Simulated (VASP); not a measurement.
## Gap, carriers and strain in CSO (Cm)

Wanted: where the band edges of CSO lie, how heavy the carriers are and how strain moves the gap. The start is a computed cell from the Materials Project.

Calculated with VASP 6.6.1; PBEsol; plane waves and PAW (C, S, O), in the first sound run; inputs show where later runs differ.

## 1. The starting structure

It takes space group Cm (No. 8, monoclinic). The conventional cell has a = 5.201 Å, b = 7.256 Å, c = 4.245 Å, α = 90.00°, β = 102.67°, γ = 90.00°. Nearest to C lie 1 O at 1.18 Å and 1 S at 1.56 Å. S has 1 C at 1.56 Å nearest. O has 1 C at 1.18 Å nearest. Farther neighbours and most contacts between anions are not listed.

Structure file:

```
C S O
1.0
     2.60072   -3.62786    0.00000
     2.60072    3.62786    0.00000
    -0.93099    0.00000    4.14162
C S O
1 1 1
Cartesian
  2.7876 0.0000 1.0286
  0.6916 0.0000 4.1354
  3.6703 0.0000 1.8075
```

## 2. Relaxation of the atoms

The cell is kept as given; the atoms are relaxed first, so that no residual force shifts the band edges.

INCAR reads:

```
SYSTEM = CSO
PREC = Accurate
ENCUT = 520
EDIFF = 1E-06
NELM = 100
ISMEAR = 0
SIGMA = 0.02
LREAL = .FALSE.
ALGO = Normal
GGA = PS
NBANDS = 14
LORBIT = 11
LWAVE = .FALSE.
LCHARG = .FALSE.
KPAR = 4
IBRION = 2
NSW = 40
ISIF = 2
EDIFFG = -0.005
```

POSCAR reads:

```
CSO
1.0
    2.6007160000     -3.6278610000      0.0000000000
    2.6007160000      3.6278610000      0.0000000000
   -0.9309900000      0.0000000000      4.1416230000
C S O
1 1 1
Direct
    0.5803870000      0.5803870000      0.2483450000
    0.3116820000      0.3116820000      0.9985050000
    0.7837420000      0.7837420000      0.4364290000
```

KPOINTS reads:

```
Automatic mesh
0
Gamma
8 8 8
0 0 0
```

PAW data sets: C, S and O (PBE family, release 64).

Started as:

```console
$ mpirun -np 4 vasp_std
```

The log of the run:

```text
[banner, memory and clock lines left out]
running    4 mpi-ranks, on    1 nodes
 distrk:  each k-point on    1 cores,    4 groups
 distr:  one band on    1 cores,    1 groups

 POSCAR found type information on POSCAR C S O
 POSCAR found :  3 types and       3 ions
|                                                                             |
|               ----> ADVICE to this user running VASP <----                  |
|                                                                             |
|     You enforced a specific xc type in the INCAR file but a different       |
|     [... a line on the potential file left out ...]
|     I HOPE YOU KNOW WHAT YOU ARE DOING!                                     |
|                                                                             |

 LDA part: xc-table for (Slater+PW92), standard interpolation
 POSCAR, INCAR and KPOINTS ok, starting setup
 FFT: planning ... GRIDC
 FFT: planning ... GRID_SOFT
 FFT: planning ... GRID
 WAVECAR not read
 entering main loop
       N       E                     dE             d eps       ncg     rms          rms(c)
DAV:   1     0.861330628980E+02    0.86133E+02   -0.70702E+03  4200   0.949E+02
DAV:   2    -0.142610473817E+02   -0.10039E+03   -0.94274E+02  5956   0.203E+02
DAV:   3    -0.216826037194E+02   -0.74216E+01   -0.73727E+01  5082   0.614E+01
DAV:   4    -0.217663447835E+02   -0.83741E-01   -0.83712E-01  5082   0.781E+00
DAV:   5    -0.217678236786E+02   -0.14789E-02   -0.14789E-02  5214   0.987E-01    0.161E+01
DAV:   6    -0.207457454869E+02    0.10221E+01   -0.24394E+00  4458   0.166E+01    0.807E+00
DAV:   7    -0.205960657462E+02    0.14968E+00   -0.33202E-01  5082   0.702E+00    0.524E+00
DAV:   8    -0.205752147435E+02    0.20851E-01   -0.20216E-01  4920   0.293E+00    0.828E-01
DAV:   9    -0.205703854093E+02    0.48293E-02   -0.11483E-02  5298   0.111E+00    0.450E-01
DAV:  10    -0.205705465374E+02   -0.16113E-03   -0.50586E-03  4974   0.473E-01    0.155E-01
DAV:  11    -0.205705085413E+02    0.37996E-04   -0.20453E-04  5040   0.129E-01    0.322E-02
DAV:  12    -0.205705686133E+02   -0.60072E-04   -0.40368E-05  4830   0.524E-02    0.105E-02
DAV:  13    -0.205705799673E+02   -0.11354E-04   -0.10124E-05  5130   0.224E-02    0.416E-03
DAV:  14    -0.205705802803E+02   -0.31301E-06   -0.23268E-07  4020   0.495E-03
   1 F= -.20570580E+02 E0= -.20570580E+02  d E =-.205706E+02
 curvature:   0.00 expect dE= 0.000E+00 dE for cont linesearch  0.000E+00
 trial: gam= 0.00000 g(F)=  0.458E-02 g(S)=  0.000E+00 ort = 0.000E+00 (trialstep = 0.100E+01)
 search vector abs. value=  0.458E-02
 bond charge predicted
       N       E                     dE             d eps       ncg     rms          rms(c)
DAV:   1    -0.205600732775E+02    0.10507E-01   -0.99480E-01  4200   0.836E+00    0.387E-01
DAV:   2    -0.205610400287E+02   -0.96675E-03   -0.25945E-02  4914   0.128E+00    0.190E-01
DAV:   3    -0.205605106537E+02    0.52938E-03   -0.77800E-04  5382   0.265E-01    0.854E-02
DAV:   4    -0.205604483646E+02    0.62289E-04   -0.28291E-04  4842   0.151E-01    0.284E-02
DAV:   5    -0.205604484859E+02   -0.12130E-06   -0.88266E-06  4824   0.246E-02
   2 F= -.20560448E+02 E0= -.20560448E+02  d E =0.101318E-01
[... from here on, the cycles between the ionic steps are left out ...]
   3 F= -.20570948E+02 E0= -.20570948E+02  d E =-.367279E-03
   4 F= -.20569760E+02 E0= -.20569760E+02  d E =0.118771E-02
   5 F= -.20571091E+02 E0= -.20571091E+02  d E =-.143609E-03
   6 F= -.20571091E+02 E0= -.20571091E+02  d E =-.143611E-03
   7 F= -.20571095E+02 E0= -.20571095E+02  d E =-.397392E-05
   8 F= -.20571098E+02 E0= -.20571098E+02  d E =-.636212E-05
   9 F= -.20571098E+02 E0= -.20571098E+02  d E =-.639859E-06
  10 F= -.20571100E+02 E0= -.20571100E+02  d E =-.252463E-05
  11 F= -.20571103E+02 E0= -.20571103E+02  d E =-.506886E-05
  12 F= -.20571102E+02 E0= -.20571102E+02  d E =-.490075E-05
  13 F= -.20571103E+02 E0= -.20571103E+02  d E =-.569669E-05
  14 F= -.20571104E+02 E0= -.20571104E+02  d E =-.985606E-06
  15 F= -.20571107E+02 E0= -.20571107E+02  d E =-.353907E-05
  16 F= -.20571110E+02 E0= -.20571110E+02  d E =-.633064E-05
  17 F= -.20571106E+02 E0= -.20571106E+02  d E =-.280995E-05
  18 F= -.20571110E+02 E0= -.20571110E+02  d E =-.677207E-05
  19 F= -.20571112E+02 E0= -.20571112E+02  d E =-.205657E-05
  20 F= -.20571118E+02 E0= -.20571118E+02  d E =-.840723E-05
  21 F= -.20571130E+02 E0= -.20571130E+02  d E =-.201496E-04
  22 F= -.20571149E+02 E0= -.20571149E+02  d E =-.394060E-04
  23 F= -.20571173E+02 E0= -.20571173E+02  d E =-.627248E-04
  24 F= -.20571178E+02 E0= -.20571178E+02  d E =-.489703E-05
  25 F= -.20571185E+02 E0= -.20571185E+02  d E =-.126339E-04
  26 F= -.20571185E+02 E0= -.20571185E+02  d E =-.126546E-04
  27 F= -.20571185E+02 E0= -.20571185E+02  d E =-.126588E-04
  28 F= -.20571188E+02 E0= -.20571188E+02  d E =-.218593E-05
  29 F= -.20571191E+02 E0= -.20571191E+02  d E =-.556566E-05
  30 F= -.20571190E+02 E0= -.20571190E+02  d E =-.455571E-05
  31 F= -.20571192E+02 E0= -.20571192E+02  d E =-.621757E-05
  32 F= -.20571194E+02 E0= -.20571194E+02  d E =-.250665E-05
  33 F= -.20571194E+02 E0= -.20571194E+02  d E =-.275613E-05
  34 F= -.20571198E+02 E0= -.20571198E+02  d E =-.322793E-05
  35 F= -.20571201E+02 E0= -.20571201E+02  d E =-.668362E-05
  36 F= -.20571203E+02 E0= -.20571203E+02  d E =-.154019E-05
  37 F= -.20571203E+02 E0= -.20571203E+02  d E =-.152202E-05
  38 F= -.20571205E+02 E0= -.20571205E+02  d E =-.229483E-05
 trial-energy change:   -0.000002  1 .order   -0.000002   -0.000004   -0.000001
 step:   0.3029(harm=  0.3029)  dis= 0.00043  next Energy=   -20.571205 (dE=-0.271E-05)
 bond charge predicted
       N       E                     dE             d eps       ncg     rms          rms(c)
DAV:   1    -0.205712048477E+02    0.14297E-06   -0.18651E-04  4200   0.113E-01    0.581E-03
DAV:   2    -0.205712050426E+02   -0.19491E-06   -0.33813E-06  4896   0.156E-02
  39 F= -.20571205E+02 E0= -.20571205E+02  d E =-.247835E-05
 curvature:  -0.88 expect dE=-0.945E-06 dE for cont linesearch -0.321E-07
 trial: gam= 0.00000 g(F)=  0.107E-05 g(S)=  0.000E+00 ort =-0.194E-05 (trialstep = 0.218E+00)
 search vector abs. value=  0.107E-05
 reached required accuracy - stopping structural energy minimisation
```

Wall time 2.3 min (4 MPI ranks of Intel Xeon 6975P-C (Granite Rapids), shared host); peak memory 1.3 GiB; 9.3 min of CPU time.

Lines that name or quote the potential files are left out of all logs, and their timing lines are given in words.

Parts of OUTCAR (step 2):

```text
ion  position               nearest neighbor table
   1  0.580  0.580  0.248-   3 1.18   2 1.56
   2  0.312  0.312  0.999-   1 1.56
   3  0.784  0.784  0.436-   1 1.18

  LATTYP: Found a base centered monoclinic cell.
 ALAT       =     5.2014320000
 B/A-ratio  =     1.3949470069
 C/A-ratio  =     0.8161159368
 COS(beta)  =    -0.2193159575

 Subroutine GETGRP returns: Found  2 space group operations
 (whereof  2 operations were pure point group operations)

The static configuration has the point symmetry C_1h.

 Found    150 irreducible k-points:

   k-points           NKPTS =    150   k-points in BZ     NKDIM =    150   number of bands    NBANDS=     14

   dimension x,y,z NGX =    36 NGY =   36 NGZ =   32
   dimension x,y,z NGXF=    72 NGYF=   72 NGZF=   64

   ENCUT  =  520.0 eV  38.22 Ry    6.18 a.u.   8.30  8.30  7.89*2*pi/ulx,y,z

   NELECT =      16.0000    total number of electrons

 k-points in reciprocal lattice and weights: Automatic mesh
   0.00000000  0.00000000  0.00000000       0.002
   0.12500000  0.00000000  0.00000000       0.008
   0.25000000  0.00000000  0.00000000       0.008
   0.37500000 -0.00000000 -0.00000000       0.008
   0.50000000  0.00000000  0.00000000       0.004
   0.12500000  0.12500000  0.00000000       0.004
   0.25000000  0.12500000 -0.00000000       0.008
   0.37500000  0.12500000  0.00000000       0.008
   0.50000000  0.12500000  0.00000000       0.008
[...]
-0.37500000  0.37500000  0.50000000       0.004
   0.50000000  0.50000000  0.50000000       0.002

 average (electrostatic) potential at core
       1 -58.2142       2 -92.6027       3 -77.9838

 E-fermi :  -2.6848

 k-point     1 :       0.0000    0.0000    0.0000
  band No.  band energies     occupation
    ...
      4      -6.9970      2.00000
      5      -6.9262      2.00000
      6      -6.7417      2.00000
      7      -2.9750      2.00000
      8      -2.8604      2.00000
      9       2.1551      0.00000
     10       2.2041      0.00000
     11       2.8030      0.00000
     12       5.7134      0.00000
     13       8.4509      0.00000
    ...

 k-point     2 :       0.1250    0.0000    0.0000
  band No.  band energies     occupation
    ...
      4      -7.0237      2.00000
      5      -6.9462      2.00000
      6      -6.8097      2.00000
      7      -2.9677      2.00000
      8      -2.8968      2.00000
      9       2.1706      0.00000
     10       2.2514      0.00000
     11       3.0680      0.00000
     12       5.7316      0.00000
     13       8.2685      0.00000
    ...

 k-point     3 :       0.2500    0.0000    0.0000
  band No.  band energies     occupation
    ...
      4      -7.1520      2.00000
      5      -7.0057      2.00000
      6      -6.9138      2.00000
      7      -3.0485      2.00000
      8      -2.8804      2.00000
      9       2.2305      0.00000
     10       2.4068      0.00000
     11       3.7173      0.00000
     12       5.7718      0.00000
     13       7.7757      0.00000
    ...

  Total        0.0221408     -0.1129063     -0.0626610      0.0000000      0.0000000     -0.0238898
  in kB        0.4538989     -2.3146466     -1.2845870      0.0000000      0.0000000     -0.4897549
  external PRESSURE =      -1.0484449 kB  Pullay stress =       0.0000000 kB

  energy-cutoff  :      520.00
  volume of cell :       78.15
      direct lattice vectors                 reciprocal lattice vectors
     2.600716000 -3.627861000  0.000000000     0.192254748 -0.137822259  0.043216693
     2.600716000  3.627861000  0.000000000     0.192254748  0.137822259  0.043216693
    -0.930990000  0.000000000  4.141623000     0.000000000  0.000000000  0.241451238

 POSITION                                       TOTAL-FORCE (eV/Angst)
 -----------------------------------------------------------------------------------
      2.78733      0.00000      1.02882        -0.000716      0.000000      0.000569
      0.70357      0.00000      4.12591         0.003193      0.000000      0.001289
      3.65860      0.00000      1.81678        -0.002477      0.000000     -0.001858
 -----------------------------------------------------------------------------------
    total drift:                               -0.000080      0.000000     -0.000003

  FREE ENERGIE OF THE ION-ELECTRON SYSTEM (eV)
  ---------------------------------------------------
  free  energy   TOTEN  =       -20.5712050426 eV

  energy  without entropy=      -20.5712050426  energy(sigma->0) =      -20.57120504

 reached required accuracy - stopping structural energy minimisation

 total charge
# of ion       s       p       d       tot
------------------------------------------
    1        0.919   1.687   0.000   2.606
    2        1.356   2.396   0.000   3.751
    3        1.601   3.523   0.000   5.124
--------------------------------------------------
tot          3.876   7.606   0.000  11.482

[... 3 further parts left out ...]
```

The gap is read on the k-mesh alone, so it is an upper bound where the band edges lie off the mesh. The PAW data sets were made with PBE, which is usual practice but a small mismatch for other functionals. The run keeps the 2 symmetry operations of its start, so it cannot find a distortion of lower symmetry.

Step by step (22 of 39):

| step | energy less that of the first step (eV) | largest force (eV/Å) |
| --- | --- | --- |
| 1 | 0.0000 | 0.2507 |
| 3 | -0.0004 | 0.1241 |
| 5 | -0.0005 | 0.0098 |
| 6 | -0.0005 | 0.0098 |
| 8 | -0.0005 | 0.0258 |
| 10 | -0.0005 | 0.0215 |
| 12 | -0.0005 | 0.0196 |
| 14 | -0.0005 | 0.0141 |
| 15 | -0.0005 | 0.0108 |
| 17 | -0.0005 | 0.0304 |
| 19 | -0.0005 | 0.0154 |
| 21 | -0.0006 | 0.0146 |
| 23 | -0.0006 | 0.0405 |
| 25 | -0.0006 | 0.0142 |
| 26 | -0.0006 | 0.0237 |
| 28 | -0.0006 | 0.0202 |
| 30 | -0.0006 | 0.0252 |
| 32 | -0.0006 | 0.0121 |
| 34 | -0.0006 | 0.0157 |
| 35 | -0.0006 | 0.0150 |
| 37 | -0.0006 | 0.0152 |
| 39 | -0.0006 | 0.0034 |

The atoms that moved most (Å):

```
atom      dx     dy      dz  length
  S2   0.012  0.000  -0.010   0.015
  O3  -0.012  0.000   0.009   0.015
```

The relaxed structure:

```xyz
3
Lattice="2.6007 -3.6279 0.0000 2.6007 3.6279 0.0000 -0.9310 0.0000 4.1416" Properties=species:S:1:pos:R:3 pbc="T T T"
C     2.7873    0.0000    1.0288
S     0.7036    0.0000    4.1259
O     3.6586    0.0000    1.8168
```

This step gave:

| Item | Value |
| --- | --- |
| SCF cycles | 128 |
| electrons | 16 |
| bands | 14 |
| irreducible k-points | 150 |
| symmetry operations | 2 |
| free energy (TOTEN) | -20.57 eV |
| Fermi energy | -2.685 eV |
| pressure | -0.1048 GPa |
| metallic | no |
| valence top at k | 0.5, 0, 0 |
| conduction bottom at k | -0.125, -0.125, 0.125 |
| least direct gap at k | -0.125, 0, 0.125 |
| gap on the k-mesh | 4.914 eV |
| least direct gap on the k-mesh | 4.984 eV |

The relaxation ends 0.2 meV an atom lower, with a largest force of 0.0034 eV/Å.

(Continued in part 2 of 11.)

[Lines on the potential files, build, host, timing and source positions are cut from VASP's logs without a mark.]

[Logs are printed without paths, hosts, clocks, repeated set-up lines and the standing remarks that a program may print on its own settings, such as how far it seeks lower states.]

[Hosts, paths, dates, database ids (printed as entryN), source tags and the programs' standing remarks are cut or masked in the printed files.]

[In band tables of VASP the shares of atoms and orbitals are scaled to a sum of 1 inside the atoms' spheres.]

[Gaps and slopes under strain along one axis are those of the sampled path and mesh points; where strain splits equal valleys, another of them can be the edge.]
